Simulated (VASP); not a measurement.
**CdIn: single point with PBEsol**

CdIn:

```
Cd In
1.0
     3.05650    0.00000    0.00000
    -1.52825    2.64701    0.00000
     0.00000    0.00000    5.70520
Cd In
1 1
Direct
  0.00000 0.00000 0.50000
  0.66667 0.33333 0.00000
```

The cell comes from a database or a generator and needn't be the stable form of this composition.

```json
{
 "Program": "VASP 6.6.1",
 "Task": "single point",
 "Functional": "PBEsol",
 "Potentials or basis": "VASP PAW PBE potentials, release 64 (Cd, In_d)",
 "Cutoff": "520 eV",
 "k mesh": "18 × 18 × 8",
 "Occupations": "gaussian, width 0.15 eV",
 "Spin": "no spin polarisation"
}
```

| Item | Value |
| --- | --- |
| Pressure | 1.8 GPa |
| Band gap on the k mesh | none (metal or under the smearing width) |

Stress tensor (GPa, compression positive):
```
2.64 0.00 0.00
0.00 2.64 0.00
0.00 0.00 0.02
```

Levels at points of the mesh, in eV from the Fermi level:
| k point | band 9 | band 10 | band 11 | band 12 | band 13 | band 14 | band 15 | band 16 | band 17 | band 18 |
| --- | --- | --- | --- | --- | --- | --- | --- | --- | --- | --- |
| (0.00, 0.00, 0.00) | -9.00 | -8.48 | -8.48 | -4.28 | -3.66 | 9.23 | 12.08 | 12.08 | 12.68 | 13.11 |
| (0.50, 0.00, 0.00) | -8.61 | -8.12 | -3.68 | -3.32 | 0.76 | 1.67 | 1.82 | 3.92 | 6.45 | 10.48 |
| (0.00, 0.00, 0.50) | -9.00 | -8.48 | -8.48 | -7.38 | 2.39 | 2.56 | 12.38 | 12.38 | 12.65 | 13.95 |
| (0.50, 0.00, 0.50) | -8.55 | -8.12 | -3.17 | -2.63 | -1.79 | -0.53 | 6.38 | 6.95 | 7.21 | 9.15 |

Wall time 81 s on 1 thread of Intel(R) Xeon(R) Platinum 8559C (Emerald Rapids), with other jobs on the host, peak memory 0.29 GiB.

Caveat: the PAW data sets were made with another functional, which shifts forces and pressure a little.
